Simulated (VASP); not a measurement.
# HgPd (P4/mmm) in VASP: further runs

Runs on HgPd. Level: PBEsol. Tasks: single point.

All numbers are computed with VASP 6.6.1; they aren't measurements. Logs are shortened: lines on timing, memory, paths and dates and some standing lists are left out, and cuts for length are marked.

## 1. The cell of the first run

Symmetry: P4/mmm, No. 123, tetragonal system. The conventional cell has a = 3.075 Å, b = 3.075 Å, c = 3.637 Å, α = 90.00°, β = 90.00°, γ = 90.00°. Hg (site symmetry 4/mmm) has 8 Pd at 2.83 Å and 6 Hg at 3.08 to 3.64 Å within 3.7 Å. Within 3.7 Å of Pd (site symmetry 4/mmm) lie 8 Hg at 2.83 Å and 6 Pd at 3.08 to 3.64 Å.

## 2. Single point, PBEsol (strain +0.015 along x and y, -0.015 along z)

INCAR reads:

```
ALGO = Fast ; EDIFF = 1E-6
ENCUT = 520 ; GGA = PS
ISIF = 2 ; ISMEAR = 0
LASPH = True ; LCHARG = True
LELF = True ; LREAL = False
LVHAR = True ; LWAVE = False
NBANDS = 18 ; NELM = 80
PREC = Accurate ; SIGMA = 0.15
```

KPOINTS reads:

```
k-points
0
Gamma
  16 16 14
```

POSCAR reads:

```
HgPd
1.0
    3.0754018458      0.0000000000      0.0000000000
    0.0000000000      3.0754018458      0.0000000000
    0.0000000000      0.0000000000      3.6366200000
Hg Pd
1 1
Direct
    0.0000000000      0.0000000000      0.0000000000
    0.5000000000      0.5000000000      0.5000000000
```

Potentials or basis: VASP PAW PBE potentials, release 64 (Hg, Pd).

Started as:

```sh
$ cat potpaw_PBE.64/Hg/POTCAR potpaw_PBE.64/Pd/POTCAR > POTCAR
$ mpirun -np 1 vasp_std > vasp.out
```

OUTCAR:

```text
EDIFF = 1E-6
   ENCUT = 520
   GGA = PS
   ISIF = 2
   ISMEAR = 0
   LASPH = True
   LREAL = False
   NELM = 80
   PREC = Accurate

 ion  position               nearest neighbor table
   1  0.000  0.000  0.000-   2 2.83   2 2.83   2 2.83   2 2.83   2 2.83   2 2.83   2 2.83   2 2.83

   2  0.500  0.500  0.500-   1 2.83   1 2.83   1 2.83   1 2.83   1 2.83   1 2.83   1 2.83   1 2.83

  LATTYP: Found a simple tetragonal cell.
 ALAT       =     3.0754018458
 C/A-ratio  =     1.1824861213

  Lattice vectors:

 A1 = (   3.0754018458,   0.0000000000,   0.0000000000)
 A2 = (   0.0000000000,   3.0754018458,   0.0000000000)
 A3 = (   0.0000000000,   0.0000000000,   3.6366200000)

Analysis of symmetry for initial positions (statically):
=====================================================================
 Subroutine PRICEL returns:
 Original cell was already a primitive cell.

 Routine SETGRP: Setting up the symmetry group for a
 simple tetragonal supercell.

 Subroutine GETGRP returns: Found 16 space group operations
 (whereof 16 operations were pure point group operations)
 out of a pool of 16 trial point group operations.

The static configuration has the point symmetry D_4h.

Analysis of symmetry for dynamics (positions and initial velocities):
=====================================================================
 Subroutine PRICEL returns:
 Original cell was already a primitive cell.

 Routine SETGRP: Setting up the symmetry group for a
 simple tetragonal supercell.

 Subroutine GETGRP returns: Found 16 space group operations
 (whereof 16 operations were pure point group operations)
 out of a pool of 16 trial point group operations.

The dynamic configuration has the point symmetry D_4h.

 Subroutine INISYM returns: Found 16 space group operations
 (whereof 16 operations are pure point group operations),
 and found     1 'primitive' translations

----------------------------------------------------------------------------------------

                                     Primitive cell

  volume of cell :      34.3955

  direct lattice vectors                    reciprocal lattice vectors
     3.075401846  0.000000000  0.000000000     0.325160760  0.000000000  0.000000000
     0.000000000  3.075401846  0.000000000     0.000000000  0.325160760  0.000000000
     0.000000000  0.000000000  3.636620000     0.000000000  0.000000000  0.274980614

  length of vectors
     3.075401846  3.075401846  3.636620000     0.325160760  0.325160760  0.274980614

  position of ions in fractional coordinates (direct lattice)
     0.000000000  0.000000000  0.000000000
     0.500000000  0.500000000  0.500000000

  ion indices of the primitive-cell ions
   primitive index   ion index
                 1           1
                 2           2

----------------------------------------------------------------------------------------

 KPOINTS: k-points

Automatic generation of k-mesh.
 Grid dimensions read from file:
 generate k-points for:   16   16   14

 Generating k-lattice:

  Cartesian coordinates                     Fractional coordinates (reciprocal lattice)
     0.020322547  0.000000000  0.000000000     0.062500000  0.000000000  0.000000000
     0.000000000  0.020322547  0.000000000     0.000000000  0.062500000  0.000000000
     0.000000000  0.000000000  0.019641472     0.000000000  0.000000000  0.071428571

  Length of vectors
     0.020322547  0.020322547  0.019641472

  Shift w.r.t. Gamma in fractional coordinates (k-lattice)
     0.000000000  0.000000000  0.000000000

 Subroutine IBZKPT returns following result:
 ===========================================

 Found    360 irreducible k-points:

 Following reciprocal coordinates:
            Coordinates               Weight
  0.000000  0.000000  0.000000      1.000000
  0.062500  0.000000  0.000000      4.000000
  0.125000  0.000000  0.000000      4.000000
  0.187500  0.000000  0.000000      4.000000
  0.250000  0.000000  0.000000      4.000000
  0.312500  0.000000  0.000000      4.000000
[... 16 lines left out ...]
  0.437500  0.125000  0.000000      8.000000
  0.500000  0.125000  0.000000      4.000000
 [... further k-points ...]
   k-points           NKPTS =    360   k-points in BZ     NKDIM =    360   number of bands    NBANDS=     18
   number of dos      NEDOS =    301   number of ions     NIONS =      2
   total plane-waves  NPLWV =  16128
   dimension x,y,z NGX =    24 NGY =   24 NGZ =   28
   dimension x,y,z NGXF=    48 NGYF=   48 NGZF=   56
   ions per type =               1   1
   NGX,Y,Z   is equivalent  to a cutoff of  12.97, 12.97, 12.80 a.u.
   NGXF,Y,Z  is equivalent  to a cutoff of  25.95, 25.95, 25.60 a.u.
 SYSTEM =  unknown system
   PREC   = accura    normal or accurate (medium, high low for compatibility)
   ISTART =      0    job   : 0-new  1-cont  2-samecut
   ICHARG =      2    charge: 1-file 2-atom 10-const
   ISPIN  =      1    spin polarized calculation?
   LNONCOLLINEAR =      F non collinear calculations
   LSORBIT =      F    spin-orbit coupling
   LASPH  =      T    aspherical Exc in radial PAW
   ENCUT  =  520.0 eV  38.22 Ry    6.18 a.u.   5.72  5.72  6.76*2*pi/ulx,y,z
   NELM   =     80;   NELMIN=  2; NELMDL= -5     # of ELM steps
   EDIFF  = 0.1E-05   stopping-criterion for ELM
   LREAL  =      F    real-space projection
   EDIFFG = 0.1E-04   stopping-criterion for IOM
   NSW    =      0    number of steps for IOM
   IBRION =     -1    ionic relax: 0-MD 1-quasi-New 2-CG
   NFREE  =      0    steps in history (QN), initial steepest desc. (CG)
   ISIF   =      2    stress and relaxation
   ISYM   =      2    0-nonsym 1-usesym 2-fastsym
   POTIM  = 0.5000    time-step for ionic-motion
   TEBEG  =    0.0;   TEEND  =   0.0 temperature during run
   PSTRESS=    0.0 pullay stress
   NELECT =      22.0000    total number of electrons
   NUPDOWN=      -1.0000    fix difference up-down
   EMIN   =  10.00;   EMAX   =-10.00  energy-range for DOS
   EFERMI =   0.00;   METHOD = LEGACY
   ISMEAR =     0;   SIGMA  =   0.15  broadening in eV -4-tet -1-fermi 0-gaus
   EFERMI_NEDOS =   21; number of points for ismear=-14 and -15
   IALGO  =     68    algorithm
   IMIX   =      4    mixing-type and parameters
     AMIX     =   0.40;   BMIX     =  1.00
     AMIX_MAG =   1.60;   BMIX_MAG =  1.00
  volume/ion in A,a.u.               =      17.20       116.06
  Fermi-wavevector in a.u.,A,eV,Ry     =   1.410528  2.665512 27.070021  1.989590
  Thomas-Fermi vector in A             =   2.532473
   LORBIT       =      0    0 simple, 1 ext, 2 COOP (PROOUT), +10 PAW based schemes
   GGA     = PS    functional components
   LHFCALC =     F    Hartree Fock is set to
   AEXX    =    0.0000 exact exchange contribution
   IVDW    =     0    specifies the selected vdW correction
   LEPSILON=     F    determine dielectric tensor
   LRPA    =     F    only Hartree local field effects (RPA)
 non-spin polarized calculation
 RMM-DIIS sequential band-by-band and
 Gauss-broadening in eV      SIGMA  =   0.15
  energy-cutoff  :      520.00
  volume of cell :       34.40
 maximum number of plane-waves:       940
 NGX is ok and might be reduce to    24
   NGX = 11   NGY = 11   NGZ = 13

 number of electron      21.9999999 magnetization

 Free energy of the ion-electron system (eV)
  ---------------------------------------------------
  ext. energy  EPLUGINS =         0.00000000
  ---------------------------------------------------
  free energy    TOTEN  =        -6.98101537 eV

  energy without entropy =       -6.97407739  energy(sigma->0) =       -6.97754638

 E-fermi :   6.6254     XC(G=0): -12.6461

 val. band max:        6.6252680396   @ k =   0.5000   0.0000   0.1429
 cond. band min:       6.6270279525   @ k =   0.1250   0.0000   0.2857
 fundamental gap:      0.0017599129
 Fermi energy:         6.6253922281

 k-point     1 :       0.0000    0.0000    0.0000
  band No.  band energies     occupation
      1      -3.0337      2.00000
      2      -1.8297      2.00000
      3      -1.5898      2.00000
      4      -0.3369      2.00000
      5      -0.3369      2.00000
      6       0.0846      2.00000
[... 10 lines left out ...]
     17      22.3850      0.00000
     18      22.4209      0.00000

 k-point     2 :       0.0625    0.0000    0.0000
  band No.  band energies     occupation
      1      -2.9561      2.00000
      2      -1.7951      2.00000
      3      -1.5632      2.00000
      4      -0.3586      2.00000
      5      -0.3254      2.00000
      6       0.0637      2.00000
[... 10 lines left out ...]
     17      22.4544      0.00000
     18      22.6318      0.00000

 k-point     3 :       0.1250    0.0000    0.0000
  band No.  band energies     occupation
      1      -2.7323      2.00000
      2      -1.6937      2.00000
      3      -1.4807      2.00000
      4      -0.4199      2.00000
      5      -0.2925      2.00000
      6       0.0048      2.00000
[... 10 lines left out ...]
     17      22.6170      0.00000
     18      23.6123      0.00000

 k-point     4 :       0.1875    0.0000    0.0000
  band No.  band energies     occupation
      1      -2.3979      2.00000
      2      -1.5309      2.00000
      3      -1.3257      2.00000
      4      -0.5104      2.00000
      5      -0.2422      2.00000
      6      -0.0821      2.00000
[... 375 lines left out ...]
      4      -0.7028      2.00000
      5      -0.2723      2.00000
      6       0.6427      2.00000
[... 10 lines left out ...]
     17      20.2507      0.00000
     18      20.6265      0.00000

 k-point    23 :       0.4375    0.1250    0.0000
  band No.  band energies     occupation
      1      -1.2206      2.00000
      2      -0.9242      2.00000
      3      -0.9179      2.00000
      4      -0.7566      2.00000
      5      -0.2684      2.00000
      6       1.4888      2.00000
[... 10 lines left out ...]
     17      18.9673      0.00000
     18      19.7867      0.00000

 k-point    24 :       0.5000    0.1250    0.0000
  band No.  band energies     occupation
      1      -1.1830      2.00000
      2      -0.9447      2.00000
      3      -0.8820      2.00000
      4      -0.7877      2.00000
      5      -0.2672      2.00000
      6       2.1634      2.00000
[... 10 lines left out ...]
     17      18.2997      0.00000
     18      19.3321      0.00000

 [... further k-points ...]

------------------------ aborting loop because EDIFF is reached ----------------------------------------

  FORCE on cell =-STRESS in cart. coord.  units (eV):
  Direction    XX          YY          ZZ          XY          YZ          ZX
  --------------------------------------------------------------------------------------
  -------------------------------------------------------------------------------------
  Total       -0.3267623     -0.3267623     -0.0545218      0.0000000      0.0000000      0.0000000
  in kB      -15.2209204    -15.2209204     -2.5396823      0.0000000      0.0000000      0.0000000
  external PRESSURE =     -10.9938411 kB  Pullay stress =       0.0000000 kB

 VOLUME and BASIS-vectors are now :
 -----------------------------------------------------------------------------
  energy-cutoff  :      520.00
  volume of cell :       34.40
      direct lattice vectors                 reciprocal lattice vectors
     3.075401846  0.000000000  0.000000000     0.325160760  0.000000000  0.000000000
     0.000000000  3.075401846  0.000000000     0.000000000  0.325160760  0.000000000
     0.000000000  0.000000000  3.636620000     0.000000000  0.000000000  0.274980614

 POSITION                                       TOTAL-FORCE (eV/Angst)
 -----------------------------------------------------------------------------------
      0.00000      0.00000      0.00000         0.000000      0.000000      0.000000
      1.53770      1.53770      1.81831         0.000000      0.000000      0.000000
 -----------------------------------------------------------------------------------
    total drift:                                0.000000      0.000000     -0.000000

  FREE ENERGIE OF THE ION-ELECTRON SYSTEM (eV)
  ---------------------------------------------------
  free  energy   TOTEN  =        -6.9810153710 eV

  energy  without entropy=       -6.9740773885  energy(sigma->0) =       -6.97754638
```

It took 1.9 min on 1 thread of Intel Xeon 8259CL, shared host; peak memory 0.34 GiB.

Results:

```
Free energy            : -6.9810 eV
Pressure               : -1.1 GPa
Band gap on the k mesh : zero (bands 11 and 12 overlap by 3.66 eV)
```

Levels at points of the mesh, in eV from the Fermi level:
| k point | band 7 | band 8 | band 9 | band 10 | band 11 | band 12 | band 13 | band 14 | band 15 | band 16 |
| --- | --- | --- | --- | --- | --- | --- | --- | --- | --- | --- |
| (0.00, 0.00, 0.00) | -3.25 | -2.69 | -1.54 | -1.54 | -1.44 | 3.10 | 7.72 | 7.72 | 8.80 | 14.43 |
| (0.50, 0.00, 0.00) | -3.83 | -3.42 | -3.36 | -2.50 | -1.99 | 0.04 | 10.25 | 10.32 | 11.29 | 11.55 |
| (0.50, 0.50, 0.00) | -1.86 | -1.65 | -1.65 | -0.96 | -0.26 | -0.26 | 2.94 | 5.94 | 10.49 | 11.11 |
| (0.00, 0.00, 0.50) | -5.40 | -3.72 | -2.45 | -2.45 | -1.67 | -1.64 | 12.61 | 12.61 | 13.67 | 14.08 |
| (0.50, 0.00, 0.50) | -2.91 | -1.68 | -1.52 | -1.44 | -1.39 | -0.91 | 1.96 | 4.36 | 13.43 | 13.77 |
| (0.50, 0.50, 0.50) | -4.07 | -4.07 | -1.62 | -0.95 | 1.31 | 5.49 | 5.49 | 6.32 | 6.32 | 6.76 |

Caveat: the cell differs from its parent crystal (strain +0.015 along x and y, -0.015 along z); the PAW data sets were made with another functional, which shifts forces and pressure a little; spin-orbit coupling is left out, which moves the levels of the heavy elements.

(Continued in part 2 of 2.)

The gap in the log of VASP goes by the Fermi energy; the results here count the filled bands.